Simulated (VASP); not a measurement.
# EuSnO3 (Pm-3m) in VASP: a series of runs, part 2 of 2

VASP 6.6.1. Earlier steps stand in the parts before.

**3. Single point, PBEsol+U, collinear spin, ferromagnetic start**

Contents of INCAR:

```
PREC = Accurate ; ENCUT = 520
EDIFF = 1E-6 ; ISMEAR = -1
SIGMA = 0.1 ; LREAL = False
LASPH = True ; NELM = 150
ALGO = Normal ; ISIF = 2
LWAVE = False ; LCHARG = False
ISPIN = 2 ; MAGMOM = 7 0 0 0 0
LORBIT = 11 ; LMAXMIX = 6
LDAU = True ; LDAUTYPE = 2
LDAUL = 3 -1 -1 ; LDAUU = 6 0 0
LDAUJ = 0 0 0 ; LDAUPRINT = 1
GGA = PS ; NBANDS = 36
```

Contents of KPOINTS:

```
regular mesh
0
Gamma
  6 6 6
```

Contents of POSCAR:

```
EuSnO3
1.0
    4.0759956500      0.0000000000      0.0000000000
    0.0000000000      4.0759956500      0.0000000000
    0.0000000000      0.0000000000      4.0759956500
Eu Sn O
1 1 3
Direct
    0.0000000000      0.0000000000      0.0000000000
    0.5000000000      0.5000000000      0.5000000000
    0.5000000000      0.5000000000      0.0000000000
    0.5000000000      0.0000000000      0.5000000000
    0.0000000000      0.5000000000      0.5000000000
```

Potentials or basis: VASP PAW PBE potentials, release 64 (Eu, Sn_d, O).

The run is started by

```console
$ cat potpaw_PBE.64/Eu/POTCAR potpaw_PBE.64/Sn_d/POTCAR potpaw_PBE.64/O/POTCAR > POTCAR
$ mpirun -np 1 vasp_std > vasp.out
```

OUTCAR:

```text
PREC = Accurate
   ENCUT = 520
   EDIFF = 1E-6
   ISMEAR = -1
   LREAL = False
   LASPH = True
   NELM = 150
   ISIF = 2
   ISPIN = 2
   LORBIT = 11
   GGA = PS

 ion  position               nearest neighbor table
   1  0.000  0.000  0.000-   2 3.53   2 3.53   2 3.53   2 3.53   2 3.53   2 3.53   2 3.53   2 3.53

   2  0.500  0.500  0.500-   3 2.04   4 2.04   5 2.04   3 2.04   4 2.04   5 2.04   1 3.53   1 3.53
                             1 3.53   1 3.53   1 3.53   1 3.53   1 3.53   1 3.53
   3  0.500  0.500  0.000-   2 2.04   2 2.04
   4  0.500  0.000  0.500-   2 2.04   2 2.04
   5  0.000  0.500  0.500-   2 2.04   2 2.04

  LATTYP: Found a simple cubic cell.
 ALAT       =     4.0759956500

  Lattice vectors:

 A1 = (   4.0759956500,   0.0000000000,   0.0000000000)
[... 1810 lines left out ...]
  FORCE on cell =-STRESS in cart. coord.  units (eV):
  Direction    XX          YY          ZZ          XY          YZ          ZX
  --------------------------------------------------------------------------------------
  -------------------------------------------------------------------------------------
  Total       -0.5636511     -0.5636511     -0.5636511      0.0000000      0.0000000      0.0000000
  in kB      -13.3358214    -13.3358214    -13.3358214      0.0000000      0.0000000      0.0000000
  external PRESSURE =     -13.3358214 kB  Pullay stress =       0.0000000 kB

 VOLUME and BASIS-vectors are now :
 -----------------------------------------------------------------------------
  energy-cutoff  :      520.00
  volume of cell :       67.72
      direct lattice vectors                 reciprocal lattice vectors
     4.075995650  0.000000000  0.000000000     0.245338829  0.000000000  0.000000000
     0.000000000  4.075995650  0.000000000     0.000000000  0.245338829  0.000000000
     0.000000000  0.000000000  4.075995650     0.000000000  0.000000000  0.245338829

 POSITION                                       TOTAL-FORCE (eV/Angst)
 -----------------------------------------------------------------------------------
      0.00000      0.00000      0.00000         0.000000      0.000000      0.000000
      2.03800      2.03800      2.03800         0.000000      0.000000      0.000000
      2.03800      2.03800      0.00000         0.000000      0.000000      0.000000
      2.03800      0.00000      2.03800         0.000000      0.000000      0.000000
      0.00000      2.03800      2.03800         0.000000      0.000000      0.000000
 -----------------------------------------------------------------------------------
    total drift:                                0.000000      0.000000     -0.000000

  FREE ENERGIE OF THE ION-ELECTRON SYSTEM (eV)
  ---------------------------------------------------
  free  energy   TOTEN  =       -41.9557284092 eV

  energy  without entropy=      -41.9409582634  energy(sigma->0) =      -41.94834334

 total charge

# of ion       s       p       d       f       tot
--------------------------------------------------
    1        2.011   5.752   0.185   6.858  14.807
    2        0.885   1.141  10.434   0.000  12.460
    3        1.553   3.467   0.000   0.000   5.020
    4        1.553   3.467   0.000   0.000   5.020
    5        1.553   3.467   0.000   0.000   5.020
--------------------------------------------------
tot          7.556  17.294  10.619   6.858  42.327

 magnetization (x)

# of ion       s       p       d       f       tot
--------------------------------------------------
    1       -0.015  -0.109   0.028   6.837   6.740
    2        0.000   0.001   0.001   0.000   0.002
    3        0.000  -0.017   0.000   0.000  -0.017
    4        0.000  -0.017   0.000   0.000  -0.017
    5        0.000  -0.017   0.000   0.000  -0.017
--------------------------------------------------
tot         -0.015  -0.159   0.029   6.837   6.692
```

OSZICAR:

```text
N       E                     dE             d eps       ncg     rms          rms(c)
DAV:   1     0.488789416845E+03    0.48879E+03   -0.21249E+04  4160   0.561E+03
DAV:   2     0.571075249193E+02   -0.43168E+03   -0.36750E+03  3924   0.795E+02
DAV:   3    -0.315125234968E+02   -0.88620E+02   -0.85964E+02  4232   0.221E+02
DAV:   4    -0.384717861761E+02   -0.69593E+01   -0.68792E+01  5000   0.606E+01
DAV:   5    -0.394252832820E+02   -0.95350E+00   -0.94905E+00  5480   0.176E+01    0.307E+01
DAV:   6    -0.418370642095E+02   -0.24118E+01   -0.16375E+01  4604   0.615E+01    0.200E+01
DAV:   7    -0.418877432935E+02   -0.50679E-01   -0.52595E+00  4552   0.860E+01    0.116E+01
DAV:   8    -0.419518373583E+02   -0.64094E-01   -0.75086E-01  5164   0.644E+00    0.726E+00
DAV:   9    -0.419568885698E+02   -0.50512E-02   -0.70882E-02  5192   0.214E+00    0.414E+00
DAV:  10    -0.419553632556E+02    0.15253E-02   -0.17429E-02  5088   0.209E+00    0.166E+00
DAV:  11    -0.419555890584E+02   -0.22580E-03   -0.43680E-03  4624   0.834E-01    0.102E+00
DAV:  12    -0.419557028587E+02   -0.11380E-03   -0.60528E-04  5080   0.259E-01    0.267E-01
DAV:  13    -0.419557171843E+02   -0.14326E-04   -0.15647E-04  5176   0.146E-01    0.210E-01
DAV:  14    -0.419557267165E+02   -0.95322E-05   -0.36304E-05  4844   0.414E-02    0.613E-02
DAV:  15    -0.419557285026E+02   -0.17861E-05   -0.94128E-06  3804   0.268E-02    0.191E-02
DAV:  16    -0.419557284092E+02    0.93456E-07   -0.20406E-06  2648   0.141E-02
   1 F= -.41955728E+02 E0= -.41948343E+02  d E =-.147701E-01  mag=     6.9819
```

stdout:

```text
POSCAR found type information on POSCAR EuSnO
 POSCAR found :  3 types and       5 ions
 scaLAPACK will be used
 -----------------------------------------------------------------------------
|                                                                             |
|                                                                             |
|     You enforced a specific xc type in the INCAR file but a different       |
|     I HOPE YOU KNOW WHAT YOU ARE DOING!                                     |
|                                                                             |
 -----------------------------------------------------------------------------

 LDA part: xc-table for (Slater+PW92), standard interpolation
 POSCAR, INCAR and KPOINTS ok, starting setup
 FFT: planning ... GRIDC
 FFT: planning ... GRID_SOFT
 FFT: planning ... GRID
 WAVECAR not read
 entering main loop
```

Wall time 2.7 min (1 thread of AMD EPYC 9755, shared host); peak memory 0.22 GiB.

Results:

- Free energy: -41.9557 eV
- Pressure: -1.3 GPa
- Band gap on the k mesh: zero (filled and empty bands overlap)
- Net moment: 6.98 μB per cell
- Site moments: Eu +6.74; Sn +0.00; O -0.02 μB
- Valence electrons inside the program's atomic spheres: Eu 14.81; Sn 12.46; O 5.02

Levels at points of the mesh, in eV from the Fermi level:
Spin up:
| k point | band 25 | band 26 | band 27 | band 28 | band 29 | band 30 | band 31 | band 32 |
| --- | --- | --- | --- | --- | --- | --- | --- | --- |
| (0.00, 0.00, 0.00) | -0.56 | -0.56 | -0.45 | -0.45 | -0.45 | 2.42 | 2.42 | 3.30 |
| (0.50, 0.00, 0.00) | -0.62 | -0.62 | -0.52 | -0.52 | 3.18 | 4.09 | 4.19 | 4.73 |
| (0.50, 0.50, 0.00) | -0.63 | -0.61 | -0.61 | -0.61 | 4.37 | 4.93 | 5.92 | 5.99 |
| (0.50, 0.50, 0.50) | -0.61 | -0.47 | -0.47 | -0.47 | 2.92 | 2.92 | 2.92 | 6.19 |
Spin down:
| k point | band 17 | band 18 | band 19 | band 20 | band 21 | band 22 | band 23 | band 24 | band 25 | band 26 |
| --- | --- | --- | --- | --- | --- | --- | --- | --- | --- | --- |
| (0.00, 0.00, 0.00) | -3.18 | -3.18 | -2.88 | -2.88 | -2.88 | -0.85 | 3.11 | 3.11 | 3.82 | 5.28 |
| (0.50, 0.00, 0.00) | -3.86 | -3.33 | -3.33 | -3.29 | -3.29 | 3.18 | 4.75 | 4.88 | 5.67 | 6.74 |
| (0.50, 0.50, 0.00) | -3.80 | -3.71 | -3.71 | -2.77 | -2.17 | 4.92 | 5.77 | 6.26 | 6.51 | 6.51 |
| (0.50, 0.50, 0.50) | -2.76 | -2.76 | -2.10 | -2.10 | -2.10 | 3.38 | 3.38 | 3.38 | 6.88 | 7.48 |

Eigenvalues of the final occupation matrices:
```tsv
site	spin	trace	eigenvalues
site 1 f	1	6.85	0.98 0.98 0.98 0.98 0.98 0.98 0.98
site 1 f	2	0.01	0.00 0.00 0.00 0.00 0.00 0.00 0.00
```

Caveat: the PAW data sets were made with another functional, which shifts forces and pressure a little; spin-orbit coupling is left out, which moves the levels of the heavy elements; a cell with one magnetic atom can't hold antiferromagnetic order, which such compounds often take. The state reached can hang on the start; a lower one may exist.
